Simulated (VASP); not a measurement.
**HfPd2: equation of state with PBE**

Crystal: HfPd2.

```
CELL_PARAMETERS angstrom
-1.69963 1.69963 4.35709
1.69963 -1.69963 4.35709
1.69963 1.69963 -4.35709
ATOMIC_POSITIONS crystal
Hf 0.00000 0.00000 0.00000
Pd 0.66097 0.66097 0.00000
Pd 0.33903 0.33903 0.00000
```

The cell comes from a database or a generator and needn't be the stable form of this composition.

| Quantity | Value |
| --- | --- |
| Program | VASP 6.6.1 |
| Task | equation of state |
| Functional | PBE |
| Potentials or basis | VASP PAW PBE potentials, release 64 (Hf_pv, Pd) |
| Cutoff | 520 eV |
| k mesh | 11 × 11 × 11 |
| Occupations | fermi-dirac, width 0.05 eV |
| Spin | no spin polarisation |

```
Equilibrium volume                        : 17.15 Å³/atom
Bulk modulus at fixed shape and positions : 163 GPa
Pressure derivative of the bulk modulus   : 4.6
```

Energy against volume, from the lowest point:
```csv
volume (Å³/atom),energy (meV/atom)
15.775,65.71
16.111,36.10
16.446,15.92
16.782,4.17
17.118,0.00
17.453,2.59
17.789,11.24
```

All runs of the series together: 41 min on 1 thread of Intel(R) Xeon(R) Platinum 8375C CPU @ 2.90GHz (Ice Lake) (shared host).

Caveat: the cell was scaled at fixed shape and fractional positions, which overstates the stiffness of a crystal with free parameters, most of all of layers and chains. Spin-orbit coupling is left out, which matters for the levels of Hf.
